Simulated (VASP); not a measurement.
# TiNCl (Pmmn) in VASP: settings compared

Aim: see how the results for TiNCl move with the level of theory and the settings. Levels: LDA, BLYP+D3(BJ). Tasks: relaxation of cell and atoms.

Everything below comes from runs of VASP 6.6.1. Logs are shortened: lines on timing, memory, paths and dates and some standing lists are left out, and cuts for length are marked.

## Step 1: The cell of the first run

Symmetry: Pmmn, No. 59, orthorhombic system. The conventional cell has a = 3.258 Å, b = 3.937 Å, c = 7.803 Å, α = 90.00°, β = 90.00°, γ = 90.00°. Ti (site symmetry mm2) has 4 N at 2.01 Å and 2 Cl at 2.42 Å within 2.7 Å. Within 2.7 Å of N (site symmetry mm2) lie 4 Ti at 2.01 Å and 4 N at 2.67 Å. Cl (site symmetry mm2) has 2 Ti at 2.42 Å and 1 N at 2.97 Å within 3.2 Å.

## Step 2: Relaxation of cell and atoms, LDA

Input file INCAR:

```
ALGO = Normal ; EDIFF = 1E-6
EDIFFG = -0.05 ; ENCUT = 600
IBRION = 2 ; ISIF = 3
ISMEAR = 0 ; LASPH = T
LCHARG = F ; LREAL = F
LWAVE = F ; NELM = 60
NSW = 80 ; PREC = Accurate
SIGMA = 0.01
```

Input file KPOINTS:

```
k-points
0
Gamma
  6 6 4
```

Input file POSCAR:

```
TiNCl
1.0
    3.2580000000      0.0000000000      0.0000000000
    0.0000000000      3.9370000000      0.0000000000
    0.0000000000      0.0000000000      7.8030000000
Ti N Cl
2 2 2
Direct
    0.0000000000      0.5000000000      0.1000000000
    0.5000000000      0.0000000000      0.9000000000
    0.5000000000      0.5000000000      0.9500000000
    0.0000000000      0.0000000000      0.0500000000
    0.5000000000      0.5000000000      0.3300000000
    0.0000000000      0.0000000000      0.6700000000
```

Potentials or basis: VASP PAW LDA potentials, release 64 (Ti_sv, N, Cl).

Launch:

```
cat potpaw_LDA.64/Ti_sv/POTCAR potpaw_LDA.64/N/POTCAR potpaw_LDA.64/Cl/POTCAR > POTCAR
mpirun -np 1 vasp_std > vasp.out
```

OUTCAR:

```text
EDIFF = 1E-6
   EDIFFG = -0.05
   ENCUT = 600
   IBRION = 2
   ISIF = 3
   ISMEAR = 0
   LASPH = T
   LREAL = F
   NELM = 60
   NSW = 80
   PREC = Accurate

 ion  position               nearest neighbor table
   1  0.000  0.500  0.100-   3 2.01   3 2.01   4 2.01   4 2.01   5 2.42   5 2.42
   2  0.500  0.000  0.900-   4 2.01   4 2.01   3 2.01   3 2.01   6 2.42   6 2.42
   3  0.500  0.500  0.950-   1 2.01   1 2.01   2 2.01   2 2.01
   4  0.000  0.000  0.050-   2 2.01   2 2.01   1 2.01   1 2.01
   5  0.500  0.500  0.330-   1 2.42   1 2.42
   6  0.000  0.000  0.670-   2 2.42   2 2.42

  LATTYP: Found a simple orthorhombic cell.
 ALAT       =     3.2580000000
 B/A-ratio  =     1.2084100675
 C/A-ratio  =     2.3950276243

  Lattice vectors:

 A1 = (   3.2580000000,   0.0000000000,   0.0000000000)
 A2 = (   0.0000000000,   3.9370000000,   0.0000000000)
 A3 = (   0.0000000000,   0.0000000000,   7.8030000000)

Analysis of symmetry for initial positions (statically):
=====================================================================
 Subroutine PRICEL returns:
 Original cell was already a primitive cell.

 Routine SETGRP: Setting up the symmetry group for a
 simple orthorhombic supercell.

 Subroutine GETGRP returns: Found  8 space group operations
 (whereof  4 operations were pure point group operations)
 out of a pool of  8 trial point group operations.

The static configuration has the point symmetry C_2v.
 The point group associated with its full space group is D_2h.

Analysis of symmetry for dynamics (positions and initial velocities):
=====================================================================
 Subroutine PRICEL returns:
 Original cell was already a primitive cell.

 Routine SETGRP: Setting up the symmetry group for a
 simple orthorhombic supercell.

 Subroutine GETGRP returns: Found  8 space group operations
 (whereof  4 operations were pure point group operations)
 out of a pool of  8 trial point group operations.

The dynamic configuration has the point symmetry C_2v.
 The point group associated with its full space group is D_2h.

 Subroutine INISYM returns: Found  8 space group operations
 (whereof  4 operations are pure point group operations),
 and found     1 'primitive' translations

----------------------------------------------------------------------------------------

                                     Primitive cell
[... 101 lines left out ...]
   EDIFFG = -.5E-01   stopping-criterion for IOM
   NSW    =     80    number of steps for IOM
   IBRION =      2    ionic relax: 0-MD 1-quasi-New 2-CG
   NFREE  =      1    steps in history (QN), initial steepest desc. (CG)
   ISIF   =      3    stress and relaxation
   ISYM   =      2    0-nonsym 1-usesym 2-fastsym
   POTIM  = 0.5000    time-step for ionic-motion
   TEBEG  =    0.0;   TEEND  =   0.0 temperature during run
   PSTRESS=    0.0 pullay stress
   NELECT =      48.0000    total number of electrons
   NUPDOWN=      -1.0000    fix difference up-down
   EMIN   =  10.00;   EMAX   =-10.00  energy-range for DOS
   EFERMI =   0.00;   METHOD = LEGACY
   ISMEAR =     0;   SIGMA  =   0.01  broadening in eV -4-tet -1-fermi 0-gaus
   EFERMI_NEDOS =   21; number of points for ismear=-14 and -15
   IALGO  =     38    algorithm
   IMIX   =      4    mixing-type and parameters
     AMIX     =   0.40;   BMIX     =  1.00
     AMIX_MAG =   1.60;   BMIX_MAG =  1.00
  volume/ion in A,a.u.               =      16.68       112.57
  Fermi-wavevector in a.u.,A,eV,Ry     =   1.281433  2.421557 22.341723  1.642070
  Thomas-Fermi vector in A             =   2.413803
   LORBIT       =      0    0 simple, 1 ext, 2 COOP (PROOUT), +10 PAW based schemes
   GGA     = CA    functional components
   LHFCALC =     F    Hartree Fock is set to
   AEXX    =    0.0000 exact exchange contribution
   IVDW    =     0    specifies the selected vdW correction
   LEPSILON=     F    determine dielectric tensor
   LRPA    =     F    only Hartree local field effects (RPA)
 conjugate gradient relaxation of ions
 non-spin polarized calculation
 Gauss-broadening in eV      SIGMA  =   0.01
  energy-cutoff  :      600.00
  volume of cell :      100.09
 maximum number of plane-waves:      3371
 NGX is ok and might be reduce to    28
   NGX = 13   NGY = 15   NGZ = 31

--------------------------------------- Ionic step        1  -------------------------------------------

 number of electron      47.9999991 magnetization

 Free energy of the ion-electron system (eV)
  ---------------------------------------------------
  ext. energy  EPLUGINS =         0.00000000
  ---------------------------------------------------
  free energy    TOTEN  =       -49.70045383 eV

  energy without entropy =      -49.70045383  energy(sigma->0) =      -49.70045383

------------------------ aborting loop because EDIFF is reached ----------------------------------------

  FORCE on cell =-STRESS in cart. coord.  units (eV):
  Direction    XX          YY          ZZ          XY          YZ          ZX
  --------------------------------------------------------------------------------------
  -------------------------------------------------------------------------------------
  Total       -3.5199919     -3.4247620     -1.9658538      0.0000000      0.0000000      0.0000000
  in kB      -56.3474336    -54.8230096    -31.4690541      0.0000000      0.0000000      0.0000000
  external PRESSURE =     -47.5464991 kB  Pullay stress =       0.0000000 kB
[... 227 lines left out ...]
--------------------------------------- Ionic step        7  -------------------------------------------

 number of electron      47.9999999 magnetization

 Free energy of the ion-electron system (eV)
  ---------------------------------------------------
  ext. energy  EPLUGINS =         0.00000000
  ---------------------------------------------------
  free energy    TOTEN  =       -49.76832817 eV

  energy without entropy =      -49.76832817  energy(sigma->0) =      -49.76832817

 E-fermi :   4.0488     XC(G=0): -10.3431

 val. band max:        3.9462144567   @ k =   0.0000   0.0000   0.0000
 cond. band min:       4.4168808183   @ k =   0.0000   0.0000   0.0000
 fundamental gap:      0.4706663616
 Fermi energy:         4.0488221182

 k-point     1 :       0.0000    0.0000    0.0000
  band No.  band energies     occupation
      1     -52.6363      2.00000
      2     -52.5459      2.00000
      3     -29.4002      2.00000
      4     -29.3980      2.00000
      5     -29.2542      2.00000
      6     -29.2242      2.00000
[... 733 lines left out ...]
     27       5.9719      0.00000
     28       5.9719      0.00000

 [... further k-points ...]
[... 5 lines left out ...]
  --------------------------------------------------------------------------------------
  -------------------------------------------------------------------------------------
  Total       -0.0282392     -0.0926959     -0.2487070      0.0000000      0.0000000      0.0000000
  in kB       -0.4675130     -1.5346233     -4.1174601      0.0000000      0.0000000      0.0000000
  external PRESSURE =      -2.0398655 kB  Pullay stress =       0.0000000 kB
[... 21 lines left out ...]
  FREE ENERGIE OF THE ION-ELECTRON SYSTEM (eV)
  ---------------------------------------------------
  free  energy   TOTEN  =       -49.7683281686 eV

  energy  without entropy=      -49.7683281686  energy(sigma->0) =      -49.76832817

 reached required accuracy - stopping structural energy minimisation
```

OSZICAR:

```text
N       E                     dE             d eps       ncg     rms          rms(c)
DAV:   1     0.628971597833E+03    0.62897E+03   -0.25592E+04  2688   0.200E+03
[... 66 lines left out ...]
DAV:   1    -0.497679408413E+02   -0.31603E-03   -0.16876E-01  2984   0.499E+00    0.227E-01
DAV:   2    -0.497688143652E+02   -0.87352E-03   -0.20550E-02  3028   0.121E+00    0.146E-01
DAV:   3    -0.497684011238E+02    0.41324E-03   -0.12111E-03  3852   0.302E-01    0.707E-02
DAV:   4    -0.497683361611E+02    0.64963E-04   -0.28078E-04  4124   0.133E-01    0.347E-02
DAV:   5    -0.497683284571E+02    0.77040E-05   -0.63930E-05  3820   0.671E-02    0.129E-02
DAV:   6    -0.497683279093E+02    0.54789E-06   -0.11071E-05  3816   0.273E-02    0.884E-03
DAV:   7    -0.497683281686E+02   -0.25937E-06   -0.30874E-06  2320   0.148E-02
   7 F= -.49768328E+02 E0= -.49768328E+02  d E =-.703962E-03
```

CONTCAR:

```text
TiNCl
   1.00000000000000
     3.2079372261235384    0.0000000000000000    0.0000000000000000
     0.0000000000000000    3.8935889861839605    0.0000000000000000
     0.0000000000000000    0.0000000000000000    7.7480649120354510
  Ti              N               Cl
     2     2     2
Direct
     0.0000000000000000    0.5000000000000000    0.0980044003249114
     0.5000000000000000    0.0000000000000000    0.9019955996750885
     0.5000000000000000    0.5000000000000000    0.9503894261448845
     0.0000000000000000    0.0000000000000000    0.0496105738551157
     0.5000000000000000    0.5000000000000000    0.3311842726888356
     0.0000000000000000    0.0000000000000000    0.6688157273111645

  0.00000000E+00  0.00000000E+00  0.00000000E+00
  0.00000000E+00  0.00000000E+00  0.00000000E+00
  0.00000000E+00  0.00000000E+00  0.00000000E+00
  0.00000000E+00  0.00000000E+00  0.00000000E+00
  0.00000000E+00  0.00000000E+00  0.00000000E+00
  0.00000000E+00  0.00000000E+00  0.00000000E+00
```

It took 8.9 min on 1 thread of Oxide Virtual Turin-like, shared host; peak memory 0.26 GiB.

Results:

- Free energy: -49.7683 eV
- Relaxed volume: 16.13 Å³/atom
- Relaxed cell: a = 3.208 Å, b = 3.894 Å, c = 7.748 Å, α = 90.00°, β = 90.00°, γ = 90.00°
- Space group after relaxing (to 0.05 Å): Pmmn (No. 59)
- Energy gained by relaxing: 11.3 meV/atom
- Ionic steps: 7
- Pressure after relaxing: -0.2 GPa
- Largest force after relaxing: 0.026 eV/Å
- Band gap on the k mesh: 0.47 eV, direct

Forces on the atoms (eV/Å):
```
Ti   0.000  0.000  0.019
Ti   0.000  0.000 -0.019
N    0.000  0.000 -0.017
N    0.000  0.000  0.017
Cl   0.000  0.000  0.026
Cl   0.000  0.000 -0.026
```

Step by step:
| step | energy change (eV) | largest force (eV/Å) | pressure (GPa) | volume (Å³) |
| --- | --- | --- | --- | --- |
| 1 | 0.0000 | 0.7351 | -4.75 | 100.09 |
| 2 | 0.0396 | 0.9771 | 7.04 | 93.08 |
| 3 | -0.0662 | 0.1178 | 0.01 | 96.89 |
| 4 | -0.0662 | 0.1205 | 0.11 | 96.82 |
| 5 | -0.0672 | 0.0570 | -0.05 | 96.86 |
| 6 | -0.0672 | 0.0701 | -0.08 | 96.86 |
| 7 | -0.0679 | 0.0255 | -0.20 | 96.78 |

Final structure:
```cif
data_structure
_symmetry_space_group_name_H-M 'P 1'
_symmetry_Int_Tables_number 1
_cell_length_a 3.2079
_cell_length_b 3.8936
_cell_length_c 7.7481
_cell_angle_alpha 90.000
_cell_angle_beta 90.000
_cell_angle_gamma 90.000
_cell_volume 96.78
loop_
_atom_site_label
_atom_site_type_symbol
_atom_site_fract_x
_atom_site_fract_y
_atom_site_fract_z
_atom_site_occupancy
Ti1 Ti 0.00000 0.50000 0.09800 1
Ti2 Ti 0.50000 0.00000 0.90200 1
N1 N 0.50000 0.50000 0.95039 1
N2 N 0.00000 0.00000 0.04961 1
Cl1 Cl 0.50000 0.50000 0.33118 1
Cl2 Cl 0.00000 0.00000 0.66882 1
```

Levels at points of the mesh, in eV from the valence-band top:
```tsv
k point	band 21	band 22	band 23	band 24	band 25	band 26	band 27	band 28
(0.00, 0.00, 0.00)	-1.88	-1.80	-0.84	0.00	0.47	1.74	2.12	2.26
(0.50, 0.00, 0.00)	-1.75	-1.75	-1.33	-1.33	2.01	2.01	2.05	2.05
(0.00, 0.50, 0.00)	-2.35	-2.35	-1.68	-1.68	1.43	1.43	2.31	2.31
(0.50, 0.50, 0.00)	-2.51	-2.51	-2.29	-2.29	1.99	1.99	2.22	2.22
(0.00, 0.00, 0.50)	-2.27	-1.71	-0.98	0.00	0.47	1.74	2.00	2.24
(0.50, 0.00, 0.50)	-1.74	-1.74	-1.36	-1.36	1.96	1.96	2.05	2.05
(0.00, 0.50, 0.50)	-1.67	-1.67	-1.61	-1.61	1.42	1.42	2.30	2.30
(0.50, 0.50, 0.50)	-2.58	-2.58	-2.11	-2.11	2.03	2.03	2.18	2.18
```

Caveat: the relaxation stopped at a loose force limit of 0.05 eV/Å, so its end isn't a converged minimum. Zero-point motion and thermal expansion aren't in these numbers.

## Step 3: Relaxation of cell and atoms, BLYP+D3(BJ)

Input file INCAR:

```
SYSTEM = TiNCl
  AGGAC = 1.0
  AGGAX = 1.0
  ALDAC = 0.0
  ALDAX = 1.0
  ALGO = Normal
  EDIFF = 1E-6
  EDIFFG = -0.05
  ENCUT = 600
  GGA = B5
  IBRION = 2
  ISIF = 3
  ISMEAR = 0
  IVDW = 12
  LASPH = .TRUE.
  LCHARG = .FALSE.
  LREAL = .FALSE.
  LWAVE = .FALSE.
  NELM = 80
  NSW = 80
  PREC = Accurate
  SIGMA = 0.01
  VDW_A1 = 0.4298
  VDW_A2 = 4.2359
  VDW_S6 = 1.0
  VDW_S8 = 2.6996
```

Input file KPOINTS:

```
k-points
0
G
  6 6 4
  0 0 0
```

POSCAR is that of step 2.

Potentials or basis: VASP PAW PBE potentials, release 64 (Ti_sv, N, Cl).

Launch:

```
cat potpaw_PBE.64/Ti_sv/POTCAR potpaw_PBE.64/N/POTCAR potpaw_PBE.64/Cl/POTCAR > POTCAR
mpirun -np 1 vasp_std > vasp.out
```

OUTCAR:

```text
SYSTEM = TiNCl
   EDIFF = 1E-6
   EDIFFG = -0.05
   ENCUT = 600
   GGA = B5
   IBRION = 2
   ISIF = 3
   ISMEAR = 0
   IVDW = 12
   LASPH = .TRUE.
   LREAL = .FALSE.
   NELM = 80
   NSW = 80
   PREC = Accurate
 IVDW          = 12

 ion  position               nearest neighbor table
   1  0.000  0.500  0.100-   3 2.01   3 2.01   4 2.01   4 2.01   5 2.42   5 2.42
   2  0.500  0.000  0.900-   4 2.01   4 2.01   3 2.01   3 2.01   6 2.42   6 2.42
   3  0.500  0.500  0.950-   1 2.01   1 2.01   2 2.01   2 2.01
   4  0.000  0.000  0.050-   2 2.01   2 2.01   1 2.01   1 2.01
   5  0.500  0.500  0.330-   1 2.42   1 2.42
   6  0.000  0.000  0.670-   2 2.42   2 2.42

  LATTYP: Found a simple orthorhombic cell.
 ALAT       =     3.2580000000
 B/A-ratio  =     1.2084100675
 C/A-ratio  =     2.3950276243

  Lattice vectors:
[... 324 lines left out ...]

 number of electron      47.9999991 magnetization

------------------------ aborting loop because EDIFF is reached ----------------------------------------
[... 83 lines left out ...]
--------------------------------------- Ionic step       20  -------------------------------------------

 number of electron      47.9999992 magnetization

 Free energy of the ion-electron system (eV)
  ---------------------------------------------------
  ext. energy  EPLUGINS =         0.00000000
  ---------------------------------------------------
  free energy    TOTEN  =       -42.29861015 eV

  energy without entropy =      -42.29861015  energy(sigma->0) =      -42.29861015

 E-fermi :   4.6464     XC(G=0):  -9.4805

 val. band max:        4.4794049827   @ k =   0.0000   0.0000   0.0000
 cond. band min:       5.1356377603   @ k =   0.0000   0.0000   0.0000
 fundamental gap:      0.6562327776
 Fermi energy:         4.6464367562

 k-point     1 :       0.0000    0.0000    0.0000
  band No.  band energies     occupation
      1     -52.7009      2.00000
      2     -52.6330      2.00000
      3     -29.1938      2.00000
      4     -29.1506      2.00000
      5     -29.0498      2.00000
      6     -29.0488      2.00000
[... 733 lines left out ...]
     27       6.4456      0.00000
     28       6.4456      0.00000

 [... further k-points ...]

------------------------ aborting loop because EDIFF is reached ----------------------------------------

 Edisp (eV)   -3.64473

 E8    (eV) :    -2.5525
[... 29 lines left out ...]
  FREE ENERGIE OF THE ION-ELECTRON SYSTEM (eV)
  ---------------------------------------------------
  free  energy   TOTEN  =       -45.9433398220 eV

  energy  without entropy=      -45.9433398220  energy(sigma->0) =      -45.94333982

 reached required accuracy - stopping structural energy minimisation
```

Run time: 59 min. Hardware: 1 thread of Oxide Virtual Turin-like, shared host; peak memory 0.32 GiB.

Results:

```
Free energy                            : -45.9433 eV
Relaxed volume                         : 16.13 Å³/atom
Relaxed cell                           : a = 3.266 Å, b = 3.928 Å, c = 7.546 Å, α = 90.00°, β = 90.00°, γ = 90.00°
Space group after relaxing (to 0.05 Å) : Pmmn (No. 59)
Energy gained by relaxing              : 8.1 meV/atom
Ionic steps                            : 20
Pressure after relaxing                : -0.1 GPa
Largest force after relaxing           : 0.033 eV/Å
Band gap on the k mesh                 : 0.66 eV, direct
Dispersion energy per atom             : -0.607 eV
```

Forces on the atoms (eV/Å):
```
Ti   0.000  0.000  0.017
Ti   0.000  0.000 -0.017
N    0.000  0.000 -0.033
N    0.000  0.000  0.033
Cl   0.000  0.000  0.016
Cl   0.000  0.000 -0.016
```

Step by step:
| step | energy change (eV) | largest force (eV/Å) | pressure (GPa) | volume (Å³) |
| --- | --- | --- | --- | --- |
| 1 | 0.0000 | 0.5769 | 0.73 | 100.09 |
| 2 | -0.0104 | 0.3512 | -0.97 | 101.18 |
| 3 | -0.0182 | 0.1401 | -0.34 | 100.74 |
| 4 | -0.0220 | 0.1237 | -0.14 | 100.36 |
| 5 | -0.0281 | 0.1509 | 0.47 | 99.20 |
| 6 | -0.0305 | 0.1031 | 0.26 | 99.17 |
| 7 | -0.0352 | 0.0473 | -0.35 | 99.07 |
| 8 | -0.0342 | 0.3197 | -1.51 | 98.88 |
| 9 | -0.0365 | 0.1604 | -0.82 | 98.99 |
| 10 | -0.0387 | 0.1576 | -0.78 | 98.69 |
| 11 | -0.0434 | 0.1499 | -0.53 | 97.77 |
| 12 | -0.0423 | 0.1332 | 0.11 | 95.94 |
| 13 | -0.0448 | 0.1420 | -0.24 | 96.99 |
| 14 | -0.0459 | 0.0699 | -0.02 | 96.86 |
| 15 | -0.0463 | 0.0882 | 0.25 | 96.71 |
| 16 | -0.0473 | 0.0745 | 0.11 | 96.80 |
| 17 | -0.0478 | 0.0581 | -0.09 | 96.92 |
| 18 | -0.0473 | 0.0392 | -0.48 | 97.14 |
| 19 | -0.0479 | 0.0503 | -0.21 | 96.97 |
| 20 | -0.0483 | 0.0330 | -0.06 | 96.80 |

Final structure:
```xyz
6
Lattice="3.2659 0.0000 0.0000 0.0000 3.9282 0.0000 0.0000 0.0000 7.5457" Properties=species:S:1:pos:R:3 pbc="T T T"
Ti    0.0000    1.9641    0.7815
Ti    1.6329    0.0000    6.7642
N     1.6329    1.9641    7.1604
N     0.0000    0.0000    0.3852
Cl    1.6329    1.9641    2.6104
Cl    0.0000    0.0000    4.9353
```

Caveat: the PAW data sets were made with another functional, which shifts forces and pressure a little; the relaxation stopped at a loose force limit of 0.05 eV/Å, so its end isn't a converged minimum. A k mesh can miss the band edges.
